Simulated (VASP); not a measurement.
The system is ScZn.

```
Sc Zn
1.0
     3.04368    0.00000    0.00000
     0.00000    3.04368    0.00000
     0.00000    0.00000    3.04368
Sc Zn
1 1
Direct
  0.00000 0.00000 0.00000
  0.50000 0.50000 0.50000
```

Base run:

| Quantity | Value |
| --- | --- |
| Program | VASP 6.6.1 |
| Functional | PBEsol |
| Potentials or basis | VASP PAW PBE potentials, release 64 (Sc_sv, Zn) |
| Cutoff | 520 eV |
| k mesh | 11 × 11 × 11 |
| Occupations | fermi-dirac, width 0.05 eV |
| Spin | no spin polarisation |

Its results: pressure 34.1 GPa.

**Question.** The run is repeated on the same cell with these changes: functional from PBEsol to LDA; potentials or basis from VASP PAW PBE potentials, release 64 (Sc_sv, Zn) to VASP PAW LDA potentials, release 64 (Sc_sv, Zn). What comes out?

**Answer.** Pressure 29.1 GPa.

Caveats: the PAW data sets were made with another functional, which shifts forces and pressure a little (some runs).

Wall-clock times with 2 atoms in the input: LDA single point, 17 s; PBEsol single point, 18 s. They ran on one MPI rank of AMD EPYC 7R13 (Zen 3). The times give a sense of scale, and aren't a controlled comparison. The hosts were shared, so the times are rough.
